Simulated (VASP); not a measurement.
# CsCd (Fd-3m) in VASP: single point with PBE

Aim: the single point of CsCd with PBE.

Program: VASP 6.6.1. These are calculated values, not measurements. Logs are shortened: lines on timing, memory, paths and dates and some standing lists are left out, and cuts for length are marked.

### 1 The cell of the first run

Symmetry: Fd-3m, No. 227, cubic system. The conventional cell has a = 8.291 Å, b = 8.291 Å, c = 8.291 Å, α = 90.00°, β = 90.00°, γ = 90.00°. Cs (site symmetry -43m) has 4 Cs at 3.59 Å and 4 Cd at 3.59 Å as nearest neighbours. Cd (site symmetry -43m) is surrounded by 4 Cs at 3.59 Å and 4 Cd at 3.59 Å.

The cell comes from a database or a generator and needn't be the stable form of this composition.

### 2 Single point, PBE (Li replaced by Cs, lengths x 1.256, strained and moved within the space group)

File INCAR:

```
SYSTEM = CsCd
ALGO     = Normal         ! electronic algorithm
EDIFF    = 1E-7           ! SCF threshold, eV
ENCUT    = 520            ! plane-wave cutoff, eV
GGA      = PE             ! functional
ISIF     = 2              ! what is computed and relaxed
ISMEAR   = 0              ! smearing method
LASPH    = .True.         ! aspherical terms in the spheres
LCHARG   = .False.        ! write CHGCAR
LREAL    = .False.        ! projectors in reciprocal space
LWAVE    = .False.        ! write WAVECAR
NBANDS   = 29             ! bands
NELM     = 100            ! most SCF steps
PREC     = Accurate       ! precision mode
SIGMA    = 0.1            ! smearing width, eV
```

File KPOINTS:

```
k-points
0
Gamma
  4 4 4
  0 0 0
```

File POSCAR:

```
CsCd
1.0
    0.0000000000      4.1457459086      4.1457459086
    4.1457459086      0.0000000000      4.1457459086
    4.1457459086      4.1457459086      0.0000000000
Cs Cd
2 2
Direct
    0.2500000000      0.2500000000      0.2500000000
    0.0000000000      0.0000000000      0.0000000000
    0.7500000000      0.7500000000      0.7500000000
    0.5000000000      0.5000000000      0.5000000000
```

Potentials or basis: VASP PAW PBE potentials, release 64 (Cs_sv, Cd).

On the command line:

```console
> cat potpaw_PBE.64/Cs_sv/POTCAR potpaw_PBE.64/Cd/POTCAR > POTCAR
> mpirun -np 1 vasp_std > vasp.out
```

OUTCAR:

```text
SYSTEM = CsCd
   EDIFF = 1E-7
   ENCUT = 520
   GGA = PE
   ISIF = 2
   ISMEAR = 0
   LASPH = .True.
   LREAL = .False.
   NELM = 100
   PREC = Accurate

 ion  position               nearest neighbor table
   1  0.250  0.250  0.250-
   2  0.000  0.000  0.000-
   3  0.750  0.750  0.750-   4 3.59   4 3.59   4 3.59   4 3.59
   4  0.500  0.500  0.500-   3 3.59   3 3.59   3 3.59   3 3.59

  LATTYP: Found a face centered cubic cell.
 ALAT       =     8.2914918172

  Lattice vectors:

 A1 = (   0.0000000000,   4.1457459086,   4.1457459086)
 A2 = (   4.1457459086,   0.0000000000,   4.1457459086)
 A3 = (   4.1457459086,   4.1457459086,   0.0000000000)

Analysis of symmetry for initial positions (statically):
=====================================================================
 Subroutine PRICEL returns:
 Original cell was already a primitive cell.

 Routine SETGRP: Setting up the symmetry group for a
 face centered cubic supercell.

 Subroutine GETGRP returns: Found 48 space group operations
 (whereof 24 operations were pure point group operations)
 out of a pool of 48 trial point group operations.

The static configuration has the point symmetry T_d .
 The point group associated with its full space group is O_h .

Analysis of symmetry for dynamics (positions and initial velocities):
=====================================================================
 Subroutine PRICEL returns:
 Original cell was already a primitive cell.

 Routine SETGRP: Setting up the symmetry group for a
 face centered cubic supercell.

 Subroutine GETGRP returns: Found 48 space group operations
 (whereof 24 operations were pure point group operations)
 out of a pool of 48 trial point group operations.

The dynamic configuration has the point symmetry T_d .
 The point group associated with its full space group is O_h .

 Subroutine INISYM returns: Found 48 space group operations
 (whereof 24 operations are pure point group operations),
 and found     1 'primitive' translations

----------------------------------------------------------------------------------------

                                     Primitive cell

  volume of cell :     142.5076

  direct lattice vectors                    reciprocal lattice vectors
     0.000000000  4.145745909  4.145745909    -0.120605558  0.120605558  0.120605558
     4.145745909  0.000000000  4.145745909     0.120605558 -0.120605558  0.120605558
     4.145745909  4.145745909  0.000000000     0.120605558  0.120605558 -0.120605558

  length of vectors
     5.862970090  5.862970090  5.862970090     0.208894955  0.208894955  0.208894955

  position of ions in fractional coordinates (direct lattice)
     0.250000000  0.250000000  0.250000000
     0.000000000  0.000000000  0.000000000
     0.750000000  0.750000000  0.750000000
     0.500000000  0.500000000  0.500000000

  ion indices of the primitive-cell ions
   primitive index   ion index
                 1           1
                 2           2
                 3           3
                 4           4

----------------------------------------------------------------------------------------

 KPOINTS: k-points

Automatic generation of k-mesh.
 Grid dimensions read from file:
 generate k-points for:    4    4    4

 Generating k-lattice:

  Cartesian coordinates                     Fractional coordinates (reciprocal lattice)
    -0.030151390  0.030151390  0.030151390     0.250000000  0.000000000  0.000000000
     0.030151390 -0.030151390  0.030151390     0.000000000  0.250000000  0.000000000
     0.030151390  0.030151390 -0.030151390     0.000000000  0.000000000  0.250000000

  Length of vectors
     0.052223739  0.052223739  0.052223739

  Shift w.r.t. Gamma in fractional coordinates (k-lattice)
     0.000000000  0.000000000  0.000000000

 Subroutine IBZKPT returns following result:
 ===========================================

 Found      8 irreducible k-points:

 Following reciprocal coordinates:
            Coordinates               Weight
  0.000000  0.000000  0.000000      1.000000
  0.250000  0.000000  0.000000      8.000000
  0.500000  0.000000  0.000000      4.000000
  0.250000  0.250000  0.000000      6.000000
  0.500000  0.250000  0.000000     24.000000
 -0.250000  0.250000  0.000000     12.000000
  0.500000  0.500000  0.000000      3.000000
 -0.250000  0.500000  0.250000      6.000000
   k-points           NKPTS =      8   k-points in BZ     NKDIM =      8   number of bands    NBANDS=     29
   number of dos      NEDOS =    301   number of ions     NIONS =      4
   total plane-waves  NPLWV = 110592
   dimension x,y,z NGX =    48 NGY =   48 NGZ =   48
   dimension x,y,z NGXF=    96 NGYF=   96 NGZF=   96
   ions per type =               2   2
   NGX,Y,Z   is equivalent  to a cutoff of  13.61, 13.61, 13.61 a.u.
   NGXF,Y,Z  is equivalent  to a cutoff of  27.22, 27.22, 27.22 a.u.
 SYSTEM =  CsCd
   PREC   = accura    normal or accurate (medium, high low for compatibility)
   ISTART =      0    job   : 0-new  1-cont  2-samecut
   ICHARG =      2    charge: 1-file 2-atom 10-const
   ISPIN  =      1    spin polarized calculation?
   LNONCOLLINEAR =      F non collinear calculations
   LSORBIT =      F    spin-orbit coupling
   LASPH  =      T    aspherical Exc in radial PAW
   ENCUT  =  520.0 eV  38.22 Ry    6.18 a.u.  10.90 10.90 10.90*2*pi/ulx,y,z
   NELM   =    100;   NELMIN=  2; NELMDL= -5     # of ELM steps
   EDIFF  = 0.1E-06   stopping-criterion for ELM
   LREAL  =      F    real-space projection
   EDIFFG = 0.1E-05   stopping-criterion for IOM
   NSW    =      0    number of steps for IOM
   IBRION =     -1    ionic relax: 0-MD 1-quasi-New 2-CG
   NFREE  =      0    steps in history (QN), initial steepest desc. (CG)
   ISIF   =      2    stress and relaxation
   ISYM   =      2    0-nonsym 1-usesym 2-fastsym
   POTIM  = 0.5000    time-step for ionic-motion
   TEBEG  =    0.0;   TEEND  =   0.0 temperature during run
   PSTRESS=    0.0 pullay stress
   NELECT =      42.0000    total number of electrons
   NUPDOWN=      -1.0000    fix difference up-down
   EMIN   =  10.00;   EMAX   =-10.00  energy-range for DOS
   EFERMI =   0.00;   METHOD = LEGACY
   ISMEAR =     0;   SIGMA  =   0.10  broadening in eV -4-tet -1-fermi 0-gaus
   EFERMI_NEDOS =   21; number of points for ismear=-14 and -15
   IALGO  =     38    algorithm
   IMIX   =      4    mixing-type and parameters
     AMIX     =   0.40;   BMIX     =  1.00
     AMIX_MAG =   1.60;   BMIX_MAG =  1.00
  volume/ion in A,a.u.               =      35.63       240.42
  Fermi-wavevector in a.u.,A,eV,Ry     =   1.089462  2.058784 16.149116  1.186927
  Thomas-Fermi vector in A             =   2.225665
   LORBIT       =      0    0 simple, 1 ext, 2 COOP (PROOUT), +10 PAW based schemes
   GGA     = PE    functional components
   LHFCALC =     F    Hartree Fock is set to
   AEXX    =    0.0000 exact exchange contribution
   IVDW    =     0    specifies the selected vdW correction
   LEPSILON=     F    determine dielectric tensor
   LRPA    =     F    only Hartree local field effects (RPA)
 non-spin polarized calculation
 Gauss-broadening in eV      SIGMA  =   0.10
  energy-cutoff  :      520.00
  volume of cell :      142.51
 maximum number of plane-waves:      3860
 NGX is ok and might be reduce to    48
   NGX = 21   NGY = 21   NGZ = 21

 number of electron      42.0000002 magnetization

 Free energy of the ion-electron system (eV)
  ---------------------------------------------------
  ext. energy  EPLUGINS =         0.00000000
  ---------------------------------------------------
  free energy    TOTEN  =        -2.58858424 eV

  energy without entropy =       -2.56580018  energy(sigma->0) =       -2.57719221

 E-fermi :   2.7521     XC(G=0):  -9.0353

 val. band max:        2.6971897980   @ k =   0.0000   0.0000   0.0000
 cond. band min:       2.7691094883   @ k =   0.2500   0.0000   0.0000
 fundamental gap:      0.0719196903
 Fermi energy:         2.7520848945

 k-point     1 :       0.0000    0.0000    0.0000
  band No.  band energies     occupation
      1     -20.5608      2.00000
      2     -20.0072      2.00000
      3      -7.7575      2.00000
      4      -7.7575      2.00000
      5      -7.7575      2.00000
      6      -6.9103      2.00000
[... 21 lines left out ...]
     28       5.0226      0.00000
     29       8.4336      0.00000

 k-point     2 :       0.2500    0.0000    0.0000
  band No.  band energies     occupation
      1     -20.5052      2.00000
      2     -20.0682      2.00000
      3      -7.8500      2.00000
      4      -7.8500      2.00000
      5      -7.8339      2.00000
      6      -6.8124      2.00000
[... 21 lines left out ...]
     28       5.8131      0.00000
     29       8.0918      0.00000

 k-point     3 :       0.5000    0.0000    0.0000
  band No.  band energies     occupation
      1     -20.4270      2.00000
      2     -20.1516      2.00000
      3      -7.9269      2.00000
      4      -7.9269      2.00000
      5      -7.9228      2.00000
      6      -6.7076      2.00000
[... 21 lines left out ...]
     28       7.5209      0.00000
     29       8.1812      0.00000

 k-point     4 :       0.2500    0.2500    0.0000
  band No.  band energies     occupation
      1     -20.4829      2.00000
      2     -20.0922      2.00000
      3      -7.9304      2.00000
      4      -7.9304      2.00000
      5      -7.6415      2.00000
      6      -7.0803      2.00000
[... 21 lines left out ...]
     28       6.9154      0.00000
     29       8.2900      0.00000

 k-point     5 :       0.5000    0.2500    0.0000
  band No.  band energies     occupation
      1     -20.3876      2.00000
      2     -20.1928      2.00000
      3      -8.0869      2.00000
      4      -7.9930      2.00000
      5      -7.5740      2.00000
      6      -7.0646      2.00000
[... 21 lines left out ...]
     28       6.6200      0.00000
     29       7.4820      0.00000

 k-point     6 :      -0.2500    0.2500    0.0000
  band No.  band energies     occupation
      1     -20.4272      2.00000
      2     -20.1514      2.00000
      3      -8.0836      2.00000
      4      -7.9231      2.00000
      5      -7.6648      2.00000
      6      -6.9434      2.00000
[... 21 lines left out ...]
     28       6.7677      0.00000
     29       7.2992      0.00000

 k-point     7 :       0.5000    0.5000    0.0000
  band No.  band energies     occupation
      1     -20.2911      2.00000
      2     -20.2911      2.00000
      3      -8.0514      2.00000
      4      -8.0514      2.00000
      5      -7.3468      2.00000
      6      -7.3468      2.00000
[... 21 lines left out ...]
     28       6.4148      0.00000
     29       7.1065      0.00000

 k-point     8 :      -0.2500    0.5000    0.2500
  band No.  band energies     occupation
      1     -20.2911      2.00000
      2     -20.2911      2.00000
      3      -8.0874      2.00000
      4      -8.0874      2.00000
      5      -7.3005      2.00000
      6      -7.3005      2.00000
[... 21 lines left out ...]
     28       6.6678      0.00000
     29       7.2769      0.00000

------------------------ aborting loop because EDIFF is reached ----------------------------------------

  FORCE on cell =-STRESS in cart. coord.  units (eV):
  Direction    XX          YY          ZZ          XY          YZ          ZX
  --------------------------------------------------------------------------------------
  -------------------------------------------------------------------------------------
  Total        2.8868434      2.8868434      2.8868434      0.0000000     -0.0000000      0.0000000
  in kB       32.4560579     32.4560579     32.4560579      0.0000000     -0.0000000      0.0000000
  external PRESSURE =      32.4560579 kB  Pullay stress =       0.0000000 kB

 VOLUME and BASIS-vectors are now :
 -----------------------------------------------------------------------------
  energy-cutoff  :      520.00
  volume of cell :      142.51
      direct lattice vectors                 reciprocal lattice vectors
     0.000000000  4.145745909  4.145745909    -0.120605558  0.120605558  0.120605558
     4.145745909  0.000000000  4.145745909     0.120605558 -0.120605558  0.120605558
     4.145745909  4.145745909  0.000000000     0.120605558  0.120605558 -0.120605558

 POSITION                                       TOTAL-FORCE (eV/Angst)
 -----------------------------------------------------------------------------------
      2.07287      2.07287      2.07287         0.000000     -0.000000     -0.000000
      0.00000      0.00000      0.00000         0.000000      0.000000      0.000000
      6.21862      6.21862      6.21862         0.000000     -0.000000      0.000000
      4.14575      4.14575      4.14575        -0.000000      0.000000     -0.000000
 -----------------------------------------------------------------------------------
    total drift:                               -0.000000     -0.000000     -0.000000

  FREE ENERGIE OF THE ION-ELECTRON SYSTEM (eV)
  ---------------------------------------------------
  free  energy   TOTEN  =        -2.5885842382 eV

  energy  without entropy=       -2.5658001834  energy(sigma->0) =       -2.57719221
```

Run time: 46 s. Hardware: 1 thread of AMD EPYC 7R43 (Zen 3), shared host; peak memory 0.28 GiB.

Results:

| Property | Result |
| --- | --- |
| Free energy | -2.5886 eV |
| Pressure | 3.2 GPa |
| Band gap on the k mesh | none (metal or under the smearing width) |

Spin-orbit coupling is left out, which matters for the levels of Cs.
